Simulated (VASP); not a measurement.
## How U changes MnAs

What does DFT+U do to MnAs? The start is a cell from a database of measured crystal structures.

Program: VASP 6.6.1. Level of theory: PBEsol, spin-polarised from a ferromagnetic start; plane waves and PAW (As, Mn_pv), in the first sound run; inputs show where later runs differ. Results are calculated unless marked as measured.

The database entry behind the starting cell differs from later determinations by our own check (0.1 to 0.3 % short, probably kX units), so it need not match the best structure at ambient conditions.

**1. Set-up**

It takes space group P6_3/mmc (No. 194, hexagonal). Conventional cell: a = 3.710 Å, b = 3.710 Å, c = 5.691 Å, α = 90.00°, β = 90.00°, γ = 120.00°. Nearest to As lie 6 Mn at 2.57 Å. Nearest to Mn lie 6 As at 2.57 Å and 2 Mn at 2.85 Å. Farther neighbours are not listed.

Coordinates:

```
As Mn
1.0
     3.71000    0.00000    0.00000
    -1.85500    3.21295    0.00000
     0.00000    0.00000    5.69100
As Mn
2 2
Cartesian
  1.8550 1.0710 4.2683
  0.0000 2.1420 1.4227
  0.0000 0.0000 2.8455
  0.0000 0.0000 0.0000
```

**2. Series over U, start order fm, U 0**

U penalises partly filled orbitals; repeating the run over U shows how far moments and gap depend on it.

The input, INCAR:

```
SYSTEM = MnAs
PREC = Accurate
ENCUT = 350
EDIFF = 1E-06
NELM = 150
ISMEAR = 0
SIGMA = 0.05
LREAL = .FALSE.
ALGO = Normal
GGA = PS
NBANDS = 27
ISPIN = 2
MAGMOM = 0 0 4 4
LASPH = .TRUE.
LMAXMIX = 4
LORBIT = 11
LWAVE = .FALSE.
LCHARG = .FALSE.
AMIX = 0.2
BMIX = 1E-04
AMIX_MAG = 0.8
BMIX_MAG = 1E-04
NEDOS = 1200
```

The input, POSCAR:

```
MnAs
1.0
    3.7100000000      0.0000000000      0.0000000000
   -1.8550000000      3.2129542480      0.0000000000
    0.0000000000      0.0000000000      5.6910000000
As Mn
2 2
Direct
    0.6666666667      0.3333333333      0.7500000000
    0.3333333333      0.6666666667      0.2500000000
    0.0000000000      0.0000000000      0.5000000000
    0.0000000000      0.0000000000      0.0000000000
```

The input, KPOINTS:

```
Automatic mesh
0
Gamma
5 5 3
0 0 0
```

The projector-augmented-wave data sets are As and Mn_pv (PBE family, release 64).

Command:

```console
> mpirun -np 1 vasp_std
```

The program printed:

```text
[banner, memory and clock lines left out]
running    1 mpi-ranks, on    1 nodes
 distrk:  each k-point on    1 cores,    1 groups
 distr:  one band on    1 cores,    1 groups

 POSCAR found type information on POSCAR AsMn
 POSCAR found :  2 types and       4 ions
|                                                                             |
|               ----> ADVICE to this user running VASP <----                  |
|                                                                             |
|     You enforced a specific xc type in the INCAR file but a different       |
|     [... a line on the potential file left out ...]
|     I HOPE YOU KNOW WHAT YOU ARE DOING!                                     |
|                                                                             |

 LDA part: xc-table for (Slater+PW92), standard interpolation
 POSCAR, INCAR and KPOINTS ok, starting setup
 FFT: planning ... GRIDC
 FFT: planning ... GRID_SOFT
 FFT: planning ... GRID
 WAVECAR not read
 entering main loop
       N       E                     dE             d eps       ncg     rms          rms(c)
DAV:   1     0.272414452638E+03    0.27241E+03   -0.16378E+04  1216   0.110E+03
DAV:   2    -0.167998602192E+02   -0.28921E+03   -0.27679E+03  1095   0.340E+02
DAV:   3    -0.329073678344E+02   -0.16108E+02   -0.15691E+02  1224   0.877E+01
DAV:   4    -0.332088902268E+02   -0.30152E+00   -0.30083E+00  1242   0.116E+01
DAV:   5    -0.332124725901E+02   -0.35824E-02   -0.35821E-02  1187   0.146E+00    0.184E+01
DAV:   6    -0.303248775137E+02    0.28876E+01   -0.11567E+01  1181   0.344E+01    0.877E+00
DAV:   7    -0.302935332854E+02    0.31344E-01   -0.77357E-01  1131   0.841E+00    0.583E+00
DAV:   8    -0.302527564197E+02    0.40777E-01   -0.59585E-02  1179   0.153E+00    0.394E+00
DAV:   9    -0.302305416739E+02    0.22215E-01   -0.54524E-02  1157   0.132E+00    0.913E-01
DAV:  10    -0.302306691408E+02   -0.12747E-03   -0.54164E-03  1145   0.603E-01    0.311E-01
DAV:  11    -0.302295121385E+02    0.11570E-02   -0.26856E-03  1189   0.342E-01    0.114E-01
DAV:  12    -0.302295669250E+02   -0.54787E-04   -0.35107E-04  1183   0.143E-01    0.549E-02
DAV:  13    -0.302295635460E+02    0.33790E-05   -0.46533E-05  1151   0.467E-02    0.304E-02
DAV:  14    -0.302295608621E+02    0.26839E-05   -0.60836E-06  1164   0.167E-02    0.138E-02
DAV:  15    -0.302295613922E+02   -0.53008E-06   -0.13777E-06   627   0.912E-03
   1 F= -.30229561E+02 E0= -.30227552E+02  d E =-.401899E-02  mag=     6.3889
```

Run time: 13 s. Hardware: 1 MPI rank of Intel Xeon 6975P-C (Granite Rapids), shared host; peak memory 0.17 GiB.

Lines that name or quote the potential files are left out of all logs, and their timing lines are given in words.

OUTCAR, selected parts (step 2):

```text
ion  position               nearest neighbor table
   1  0.667  0.333  0.750-   3 2.57   4 2.57   3 2.57   4 2.57   3 2.57   4 2.57
   2  0.333  0.667  0.250-   3 2.57   4 2.57   3 2.57   4 2.57   3 2.57   4 2.57
   3  0.000  0.000  0.500-   1 2.57   2 2.57   2 2.57   1 2.57   1 2.57   2 2.57   4 2.85   4 2.85

  LATTYP: Found a hexagonal cell.
 ALAT       =     3.7100000000
 C/A-ratio  =     1.5339622642

 Subroutine GETGRP returns: Found 24 space group operations
 (whereof 12 operations were pure point group operations)

The static configuration has the point symmetry D_3d.
 The point group associated with its full space group is D_6h.

 Found     10 irreducible k-points:

   k-points           NKPTS =     10   k-points in BZ     NKDIM =     10   number of bands    NBANDS=     27

   dimension x,y,z NGX =    24 NGY =   24 NGZ =   36
   dimension x,y,z NGXF=    48 NGYF=   48 NGZF=   72

   ENCUT  =  350.0 eV  25.72 Ry    5.07 a.u.   5.66  5.66  8.68*2*pi/ulx,y,z

   NELECT =      36.0000    total number of electrons

 k-points in reciprocal lattice and weights: Automatic mesh
   0.00000000  0.00000000  0.00000000       0.013
   0.20000000  0.00000000  0.00000000       0.080
   0.40000000  0.00000000  0.00000000       0.080
   0.20000000  0.20000000  0.00000000       0.080
   0.40000000  0.20000000  0.00000000       0.080
   0.00000000  0.00000000  0.33333333       0.027
   0.20000000  0.00000000  0.33333333       0.160
   0.40000000  0.00000000  0.33333333       0.160
   0.20000000  0.20000000  0.33333333       0.160
   0.40000000  0.20000000  0.33333333       0.160

 average (electrostatic) potential at core
       1 -47.8660       2 -47.8660       3 -68.0384       4 -68.0384

 E-fermi :   6.6070

 spin component 1
 k-point     1 :       0.0000    0.0000    0.0000
  band No.  band energies     occupation
    ...
     15       3.9438      1.00000
     16       3.9438      1.00000
     17       4.8139      1.00000
     18       4.8139      1.00000
     19       6.1891      1.00000
     20       7.2297      0.00000
     21       7.2297      0.00000
     22       8.1628      0.00000
     23       9.5148      0.00000
     24       9.5148      0.00000
    ...

 k-point     2 :       0.2000    0.0000    0.0000
  band No.  band energies     occupation
    ...
     17       4.6731      1.00000
     18       4.7985      1.00000
     19       5.4317      1.00000
     20       6.0767      1.00000
     21       6.4627      0.99998
     22       7.6080      0.00000
     23       8.5827      0.00000
     24       9.5319      0.00000
     25      11.6418      0.00000
     26      13.2326      0.00000
    ...

 k-point     3 :       0.4000    0.0000    0.0000
  band No.  band energies     occupation
    ...
     18       4.6654      1.00000
     19       4.7749      1.00000
     20       5.0655      1.00000
     21       5.4091      1.00000
     22       6.2300      1.00000
     23       7.9315      0.00000
     24       9.7673      0.00000
     25      11.2724      0.00000
     26      11.8260      0.00000
     27      12.4111      0.00000

 k-point     4 :       0.2000    0.2000    0.0000
  band No.  band energies     occupation
    ...
     17       4.5897      1.00000
     18       4.6283      1.00000
     19       4.7496      1.00000
     20       5.2342      1.00000
     21       5.8262      1.00000
     22       7.6262      0.00000
     23       7.8192      0.00000
     24       8.2233      0.00000
     25      10.9553      0.00000
     26      13.5377      0.00000
    ...

 k-point     5 :       0.4000    0.2000    0.0000
  band No.  band energies     occupation
    ...
     17       4.5639      1.00000
     18       4.5910      1.00000
     19       4.6966      1.00000
     20       5.0159      1.00000
     21       5.2461      1.00000
     22       6.6590      0.07064
     23       7.2049      0.00000
     24       7.6959      0.00000
     25      10.0179      0.00000
     26      13.2797      0.00000
    ...

 k-point     6 :       0.0000    0.0000    0.3333
  band No.  band energies     occupation
    ...
     16       3.9189      1.00000
     17       4.3822      1.00000
     18       4.3822      1.00000
     19       5.7158      1.00000
     20       6.2789      1.00000
     21       8.0830      0.00000
     22       8.0830      0.00000
     23       9.1618      0.00000
     24       9.1618      0.00000
     25      11.2727      0.00000
    ...

  Total       -2.9509894     -2.9509894     -4.5823109      0.0000000     -0.0000000      0.0000000
  in kB      -69.6965367    -69.6965367   -108.2251262      0.0000000     -0.0000000      0.0000000
  external PRESSURE =     -82.5393999 kB  Pullay stress =       0.0000000 kB

  energy-cutoff  :      350.00
  volume of cell :       67.84
      direct lattice vectors                 reciprocal lattice vectors
     3.710000000  0.000000000  0.000000000     0.269541779  0.155620019  0.000000000
    -1.855000000  3.212954248  0.000000000     0.000000000  0.311240037  0.000000000
     0.000000000  0.000000000  5.691000000     0.000000000  0.000000000  0.175716043

 POSITION                                       TOTAL-FORCE (eV/Angst)
 -----------------------------------------------------------------------------------
      1.85500      1.07098      4.26825         0.000000     -0.000000      0.000000
     -0.00000      2.14197      1.42275        -0.000000      0.000000      0.000000
      0.00000      0.00000      2.84550        -0.000000      0.000000      0.000000
      0.00000      0.00000      0.00000         0.000000      0.000000      0.000000
 -----------------------------------------------------------------------------------
    total drift:                               -0.000000      0.000000     -0.000000

  FREE ENERGIE OF THE ION-ELECTRON SYSTEM (eV)
  ---------------------------------------------------
  free  energy   TOTEN  =       -30.2295613922 eV

  energy  without entropy=      -30.2255424005  energy(sigma->0) =      -30.22755190

 total charge
# of ion       s       p       d       tot
------------------------------------------
    1        1.227   1.504   0.049   2.781
    2        1.227   1.504   0.049   2.781
    3        0.283   6.245   5.047  11.575
    4        0.283   6.245   5.047  11.575
--------------------------------------------------
tot          3.020  15.497  10.193  28.711

 magnetization (x)
# of ion       s       p       d       tot
------------------------------------------
    1        0.009  -0.124   0.009  -0.106
    2        0.009  -0.124   0.009  -0.106
    3        0.035   0.028   3.148   3.210
    4        0.035   0.028   3.148   3.210
--------------------------------------------------
tot          0.087  -0.194   6.315   6.208

[... 6 further parts left out ...]
```

The magnetic state follows from one typed start and may not be the lowest. The k-mesh is coarse for a metal. The PAW data sets were made with PBE, which is usual practice but a small mismatch for other functionals.

Numbers from this step:

| Quantity | Value |
| --- | --- |
| electronic cycles | 15 |
| electrons | 36 |
| free energy (TOTEN) | -30.23 eV |
| energy at zero smearing | -30.23 eV |
| Fermi energy | 6.607 eV |
| moment of the cell, from the last line of the log | 6.389 μB |
| metallic | yes |

Spin moment in the PAW sphere by atom:

```
atom  spin moment in the PAW sphere (μB)
 As1                               -0.11
 As2                               -0.11
 Mn3                                3.21
 Mn4                                3.21
```

Energy at zero smearing: -30.22755 eV.

**3. Series over U, start order AFM, U 0**

This step: PBEsol, spin-polarised from an antiferromagnetic start; plane waves and PAW (As, Mn_pv) (VASP 6.6.1).

INCAR, as its differences from that of step 2:

```diff
@@ -12,3 +12,3 @@
 ISPIN = 2
-MAGMOM = 0 0 4 4
+MAGMOM = 0 0 4 -4
 LASPH = .TRUE.
```

POSCAR is that of step 2.

KPOINTS is that of step 2.

Command:

```console
> mpirun -np 1 vasp_std
```

The program printed:

```text
[banner, memory and clock lines left out]
running    1 mpi-ranks, on    1 nodes
 distrk:  each k-point on    1 cores,    1 groups
 distr:  one band on    1 cores,    1 groups

 POSCAR found type information on POSCAR AsMn
 POSCAR found :  2 types and       4 ions
 [... a notice as in an earlier step ...]

 LDA part: xc-table for (Slater+PW92), standard interpolation
 POSCAR, INCAR and KPOINTS ok, starting setup
 FFT: planning ... GRIDC
 FFT: planning ... GRID_SOFT
 FFT: planning ... GRID
 WAVECAR not read
 entering main loop
       N       E                     dE             d eps       ncg     rms          rms(c)
DAV:   1     0.272536109107E+03    0.27254E+03   -0.16276E+04  1216   0.108E+03
DAV:   2    -0.166794384703E+02   -0.28922E+03   -0.27784E+03  1095   0.340E+02
DAV:   3    -0.329055953914E+02   -0.16226E+02   -0.15871E+02  1220   0.888E+01
DAV:   4    -0.332101148217E+02   -0.30452E+00   -0.30195E+00  1217   0.118E+01
DAV:   5    -0.332139150522E+02   -0.38002E-02   -0.38000E-02  1189   0.151E+00    0.188E+01
DAV:   6    -0.302865563366E+02    0.29274E+01   -0.12773E+01  1184   0.364E+01    0.876E+00
DAV:   7    -0.302021465868E+02    0.84410E-01   -0.11391E+00  1157   0.104E+01    0.541E+00
DAV:   8    -0.301720782307E+02    0.30068E-01   -0.79695E-02  1221   0.163E+00    0.344E+00
DAV:   9    -0.301522178445E+02    0.19860E-01   -0.48235E-02  1158   0.113E+00    0.747E-01
DAV:  10    -0.301539968043E+02   -0.17790E-02   -0.58621E-03  1197   0.593E-01    0.325E-01
DAV:  11    -0.301529582123E+02    0.10386E-02   -0.27875E-03  1172   0.335E-01    0.150E-01
DAV:  12    -0.301531323847E+02   -0.17417E-03   -0.63080E-04  1149   0.233E-01    0.798E-02
DAV:  13    -0.301531352901E+02   -0.29054E-05   -0.16069E-04  1324   0.623E-02    0.280E-02
DAV:  14    -0.301531332667E+02    0.20234E-05   -0.23008E-05  1180   0.468E-02    0.161E-02
DAV:  15    -0.301531329911E+02    0.27564E-06   -0.46193E-06   949   0.226E-02
   1 F= -.30153133E+02 E0= -.30150541E+02  d E =-.518389E-02  mag=    -0.0000
```

Wall time 13 s (1 MPI rank); peak memory 0.17 GiB.

OUTCAR, selected parts (step 3):

```text
 Found     10 irreducible k-points:

   NELECT =      36.0000    total number of electrons

 E-fermi :   6.5903

 spin component 1
 k-point     1 :       0.0000    0.0000    0.0000
  band No.  band energies     occupation
    ...
     12       3.8823      1.00000
     13       4.1468      1.00000
     14       4.1468      1.00000
     15       5.6548      1.00000
     16       5.6548      1.00000
     17       7.1618      0.00000
     18       7.1618      0.00000
     19       7.2227      0.00000
     20       7.2227      0.00000
     21       8.0216      0.00000
    ...

 k-point     2 :       0.2000    0.0000    0.0000
  band No.  band energies     occupation
    ...
     14       4.0193      1.00000
     15       4.5971      1.00000
     16       5.5635      1.00000
     17       5.6051      1.00000
     18       6.4283      1.00000
     19       7.1752      0.00000
     20       7.6519      0.00000
     21       8.0425      0.00000
     22       8.1950      0.00000
     23       9.2661      0.00000
    ...

 k-point     3 :       0.4000    0.0000    0.0000
  band No.  band energies     occupation
    ...
     15       4.2286      1.00000
     16       4.9640      1.00000
     17       5.0018      1.00000
     18       6.1470      1.00000
     19       6.2002      1.00000
     20       7.5998      0.00000
     21       7.6019      0.00000
     22       7.8122      0.00000
     23       9.1452      0.00000
     24      10.4809      0.00000
    ...

 k-point     4 :       0.2000    0.2000    0.0000
  band No.  band energies     occupation
    ...
     14       3.8745      1.00000
     15       4.2673      1.00000
     16       4.7877      1.00000
     17       5.6228      1.00000
     18       5.9202      1.00000
     19       6.9246      0.00000
     20       7.3542      0.00000
     21       7.8827      0.00000
     22       8.6049      0.00000
     23       8.6125      0.00000
    ...

  Total       -4.8517310     -4.8517310     -4.4492091     -0.0000000      0.0000000      0.0000000
  in kB     -114.5882951   -114.5882951   -105.0815250     -0.0000000      0.0000000      0.0000000
  external PRESSURE =    -111.4193718 kB  Pullay stress =       0.0000000 kB

 POSITION                                       TOTAL-FORCE (eV/Angst)
 -----------------------------------------------------------------------------------
      1.85500      1.07098      4.26825         0.000000     -0.000000      0.000000
     -0.00000      2.14197      1.42275        -0.000000      0.000000      0.000000
      0.00000      0.00000      2.84550         0.000000     -0.000000      0.000000
      0.00000      0.00000      0.00000         0.000000     -0.000000      0.000000
 -----------------------------------------------------------------------------------
    total drift:                               -0.000000      0.000000     -0.000000

  FREE ENERGIE OF THE ION-ELECTRON SYSTEM (eV)
  ---------------------------------------------------
  free  energy   TOTEN  =       -30.1531329911 eV

  energy  without entropy=      -30.1479491050  energy(sigma->0) =      -30.15054105

 total charge
# of ion       s       p       d       tot
------------------------------------------
    1        1.220   1.495   0.054   2.769
    2        1.220   1.495   0.054   2.769
    3        0.280   6.238   5.067  11.586
    4        0.280   6.238   5.067  11.586
--------------------------------------------------
tot          3.001  15.466  10.241  28.709

 magnetization (x)
# of ion       s       p       d       tot
------------------------------------------
    1        0.000   0.000  -0.000  -0.000
    2        0.000   0.000  -0.000  -0.000
    3        0.034   0.032   2.939   3.005
    4       -0.034  -0.032  -2.939  -3.005
--------------------------------------------------
tot          0.000   0.000   0.000   0.000

[... 9 parts as in an earlier step ...]

[... 4 further parts left out ...]
```

Numbers from this step:

```
free energy (TOTEN)     : -30.15 eV
energy at zero smearing : -30.15 eV
Fermi energy            : 6.590 eV
```

Spin moment in the PAW sphere by atom:

```
atom  spin moment in the PAW sphere (μB)
 As1                                0.00
 As2                                0.00
 Mn3                                3.00
 Mn4                               -3.00
```

Energy at zero smearing: -30.15054 eV.

The run ends at a pressure of -11.14 GPa.

(Part 1 of 3 ends here.)

[Lines on the potential files, build, host, timing and source positions are cut from VASP's logs without a mark.]

[Logs are printed without paths, hosts, clocks, repeated set-up lines and the standing remarks that a program may print on its own settings, such as how far it seeks lower states.]

[Hosts, paths, dates, database ids (printed as entryN), source tags and the programs' standing remarks are cut or masked in the printed files.]

[Runs that stopped without an error message from VASP are left out.]

[In band tables of VASP the shares of atoms and orbitals are scaled to a sum of 1 inside the atoms' spheres.]
